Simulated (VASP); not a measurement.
# YTe (Fm-3m) in VASP: single point with PBEsol

Aim: the single point of YTe with PBEsol.

Program: VASP 6.6.1. These are calculated values, not measurements. Logs are shortened: lines on timing, memory, paths and dates and some standing lists are left out, and cuts for length are marked.

**1. The structure**

The structure is cubic, space group Fm-3m (No. 225). The conventional cell has a = 6.080 Å, b = 6.080 Å, c = 6.080 Å, α = 90.00°, β = 90.00°, γ = 90.00°. Y (site symmetry m-3m) is surrounded by 6 Te at 3.04 Å. Around Te (site symmetry m-3m) lie 6 Y at 3.04 Å.

**2. Single point, PBEsol**

File INCAR:

```
SYSTEM = YTe
PREC     = Accurate       ! precision mode
ENCUT    = 520            ! plane-wave cutoff, eV
EDIFF    = 1E-6           ! SCF threshold, eV
ISMEAR   = 0              ! smearing method
SIGMA    = 0.15           ! smearing width, eV
LREAL    = .FALSE.        ! projectors in reciprocal space
LASPH    = .TRUE.         ! aspherical terms in the spheres
NELM     = 100            ! most SCF steps
ALGO     = Normal         ! electronic algorithm
ISIF     = 2              ! what is computed and relaxed
LWAVE    = .FALSE.        ! write WAVECAR
LCHARG   = .FALSE.        ! write CHGCAR
GGA      = PS             ! functional
NBANDS   = 16             ! bands
```

File KPOINTS:

```
regular mesh
0
G
  14 14 14
  0 0 0
```

File POSCAR:

```
YTe
1.0
    0.0000000000      3.0397956803      3.0397956803
    3.0397956803      0.0000000000      3.0397956803
    3.0397956803      3.0397956803      0.0000000000
Y Te
1 1
Direct
    0.0000000000      0.0000000000      0.0000000000
    0.5000000000      0.5000000000      0.5000000000
```

Potentials or basis: VASP PAW PBE potentials, release 64 (Y_sv, Te).

The run is started by

```
cat potpaw_PBE.64/Y_sv/POTCAR potpaw_PBE.64/Te/POTCAR > POTCAR
mpirun -np 1 vasp_std > vasp.out
```

OUTCAR:

```text
SYSTEM = YTe
   PREC = Accurate
   ENCUT = 520
   EDIFF = 1E-6
   ISMEAR = 0
   LREAL = .FALSE.
   LASPH = .TRUE.
   NELM = 100
   ISIF = 2
   GGA = PS

 ion  position               nearest neighbor table
   1  0.000  0.000  0.000-   2 3.04   2 3.04   2 3.04   2 3.04   2 3.04   2 3.04
   2  0.500  0.500  0.500-   1 3.04   1 3.04   1 3.04   1 3.04   1 3.04   1 3.04

  LATTYP: Found a face centered cubic cell.
 ALAT       =     6.0795913606

  Lattice vectors:

 A1 = (   0.0000000000,   3.0397956803,   3.0397956803)
 A2 = (   3.0397956803,   0.0000000000,   3.0397956803)
 A3 = (   3.0397956803,   3.0397956803,   0.0000000000)

Analysis of symmetry for initial positions (statically):
=====================================================================
 Subroutine PRICEL returns:
 Original cell was already a primitive cell.

 Routine SETGRP: Setting up the symmetry group for a
 face centered cubic supercell.

 Subroutine GETGRP returns: Found 48 space group operations
 (whereof 48 operations were pure point group operations)
 out of a pool of 48 trial point group operations.

The static configuration has the point symmetry O_h .

Analysis of symmetry for dynamics (positions and initial velocities):
=====================================================================
 Subroutine PRICEL returns:
 Original cell was already a primitive cell.

 Routine SETGRP: Setting up the symmetry group for a
 face centered cubic supercell.

 Subroutine GETGRP returns: Found 48 space group operations
 (whereof 48 operations were pure point group operations)
 out of a pool of 48 trial point group operations.

The dynamic configuration has the point symmetry O_h .

 Subroutine INISYM returns: Found 48 space group operations
 (whereof 48 operations are pure point group operations),
 and found     1 'primitive' translations

----------------------------------------------------------------------------------------

                                     Primitive cell

  volume of cell :      56.1776

  direct lattice vectors                    reciprocal lattice vectors
     0.000000000  3.039795680  3.039795680    -0.164484739  0.164484739  0.164484739
     3.039795680  0.000000000  3.039795680     0.164484739 -0.164484739  0.164484739
     3.039795680  3.039795680  0.000000000     0.164484739  0.164484739 -0.164484739

  length of vectors
     4.298920278  4.298920278  4.298920278     0.284895926  0.284895926  0.284895926

  position of ions in fractional coordinates (direct lattice)
[... 75 lines left out ...]
   LSORBIT =      F    spin-orbit coupling
   LASPH  =      T    aspherical Exc in radial PAW
   ENCUT  =  520.0 eV  38.22 Ry    6.18 a.u.   7.99  7.99  7.99*2*pi/ulx,y,z
   NELM   =    100;   NELMIN=  2; NELMDL= -5     # of ELM steps
   EDIFF  = 0.1E-05   stopping-criterion for ELM
   LREAL  =      F    real-space projection
   EDIFFG = 0.1E-04   stopping-criterion for IOM
   NSW    =      0    number of steps for IOM
   IBRION =     -1    ionic relax: 0-MD 1-quasi-New 2-CG
   NFREE  =      0    steps in history (QN), initial steepest desc. (CG)
   ISIF   =      2    stress and relaxation
   ISYM   =      2    0-nonsym 1-usesym 2-fastsym
   POTIM  = 0.5000    time-step for ionic-motion
   TEBEG  =    0.0;   TEEND  =   0.0 temperature during run
   PSTRESS=    0.0 pullay stress
   NELECT =      17.0000    total number of electrons
   NUPDOWN=      -1.0000    fix difference up-down
   EMIN   =  10.00;   EMAX   =-10.00  energy-range for DOS
   EFERMI =   0.00;   METHOD = LEGACY
   ISMEAR =     0;   SIGMA  =   0.15  broadening in eV -4-tet -1-fermi 0-gaus
   EFERMI_NEDOS =   21; number of points for ismear=-14 and -15
   IALGO  =     38    algorithm
   IMIX   =      4    mixing-type and parameters
     AMIX     =   0.40;   BMIX     =  1.00
     AMIX_MAG =   1.60;   BMIX_MAG =  1.00
  volume/ion in A,a.u.               =      28.09       189.55
  Fermi-wavevector in a.u.,A,eV,Ry     =   1.099099  2.076996 16.436086  1.208018
  Thomas-Fermi vector in A             =   2.235488
   LORBIT       =      0    0 simple, 1 ext, 2 COOP (PROOUT), +10 PAW based schemes
   GGA     = PS    functional components
   LHFCALC =     F    Hartree Fock is set to
   AEXX    =    0.0000 exact exchange contribution
   IVDW    =     0    specifies the selected vdW correction
   LEPSILON=     F    determine dielectric tensor
   LRPA    =     F    only Hartree local field effects (RPA)
 non-spin polarized calculation
 Gauss-broadening in eV      SIGMA  =   0.15
  energy-cutoff  :      520.00
  volume of cell :       56.18
 maximum number of plane-waves:      1532
   NGX = 15   NGY = 15   NGZ = 15

 number of electron      17.0000001 magnetization

 Free energy of the ion-electron system (eV)
  ---------------------------------------------------
  ext. energy  EPLUGINS =         0.00000000
  ---------------------------------------------------
  free energy    TOTEN  =       -13.09640180 eV

  energy without entropy =      -13.08240352  energy(sigma->0) =      -13.08940266

 E-fermi :   6.9402     XC(G=0): -10.0744

 val. band max:        6.9242796481   @ k =   0.1429   0.0000   0.0000
 cond. band min:       6.9494870787   @ k =   0.3571   0.1429   0.0714
 fundamental gap:      0.0252074307
 Fermi energy:         6.9401799426

 k-point     1 :       0.0000    0.0000    0.0000
  band No.  band energies     occupation
      1     -36.7118      2.00000
      2     -16.7318      2.00000
      3     -16.7318      2.00000
      4     -16.7318      2.00000
      5      -6.3435      2.00000
      6       4.7710      2.00000
[... 433 lines left out ...]
      3     -16.7465      2.00000
      4     -16.7424      2.00000
      5      -5.7827      2.00000
      6       2.0476      2.00000
[... 8 lines left out ...]
     15      13.2188      0.00000
     16      13.8669      0.00000

 [... further k-points ...]
[... 5 lines left out ...]
  --------------------------------------------------------------------------------------
  -------------------------------------------------------------------------------------
  Total        0.0481701      0.0481701      0.0481701     -0.0000000     -0.0000000      0.0000000
  in kB        1.3738042      1.3738042      1.3738042     -0.0000000     -0.0000000      0.0000000
  external PRESSURE =       1.3738042 kB  Pullay stress =       0.0000000 kB

 VOLUME and BASIS-vectors are now :
 -----------------------------------------------------------------------------
  energy-cutoff  :      520.00
  volume of cell :       56.18
      direct lattice vectors                 reciprocal lattice vectors
     0.000000000  3.039795680  3.039795680    -0.164484739  0.164484739  0.164484739
     3.039795680  0.000000000  3.039795680     0.164484739 -0.164484739  0.164484739
     3.039795680  3.039795680  0.000000000     0.164484739  0.164484739 -0.164484739

 POSITION                                       TOTAL-FORCE (eV/Angst)
 -----------------------------------------------------------------------------------
      0.00000      0.00000      0.00000        -0.000000      0.000000      0.000000
      3.03980      3.03980      3.03980         0.000000     -0.000000     -0.000000
 -----------------------------------------------------------------------------------
    total drift:                                0.000000     -0.000000     -0.000000

  FREE ENERGIE OF THE ION-ELECTRON SYSTEM (eV)
  ---------------------------------------------------
  free  energy   TOTEN  =       -13.0964018012 eV

  energy  without entropy=      -13.0824035166  energy(sigma->0) =      -13.08940266
```

stdout:

```text
POSCAR found type information on POSCAR Y Te
 POSCAR found :  2 types and       2 ions
 scaLAPACK will be used
 -----------------------------------------------------------------------------
|                                                                             |
|                                                                             |
|     You enforced a specific xc type in the INCAR file but a different       |
|     I HOPE YOU KNOW WHAT YOU ARE DOING!                                     |
|                                                                             |
 -----------------------------------------------------------------------------

 LDA part: xc-table for (Slater+PW92), standard interpolation
 POSCAR, INCAR and KPOINTS ok, starting setup
 FFT: planning ... GRIDC
 FFT: planning ... GRID_SOFT
 FFT: planning ... GRID
 WAVECAR not read
 entering main loop
```

Wall time 73 s (1 thread of Intel Xeon Platinum 8488C (Sapphire Rapids), shared host); peak memory 0.26 GiB.

Results:

| Quantity | Value |
| --- | --- |
| Free energy | -13.0964 eV |
| Pressure | 0.1 GPa |
| Band gap on the k mesh | none (metal or under the smearing width) |

Levels at points of the mesh, in eV from the Fermi level:
```csv
k point,band 5,band 6,band 7,band 8,band 9,band 10,band 11,band 12,band 13,band 14
"(0.00, 0.00, 0.00)",-13.28,-2.17,-2.17,-2.17,-0.28,-0.28,-0.28,0.35,0.35,1.50
"(0.50, 0.00, 0.00)",-12.11,-6.39,-4.17,-4.17,1.57,1.80,1.80,1.94,4.58,4.58
"(0.50, 0.50, 0.00)",-12.44,-5.14,-3.32,-3.32,-1.96,1.28,1.49,2.59,2.59,3.35
```

Caveat: the PAW data sets were made with another functional, which shifts forces and pressure a little.
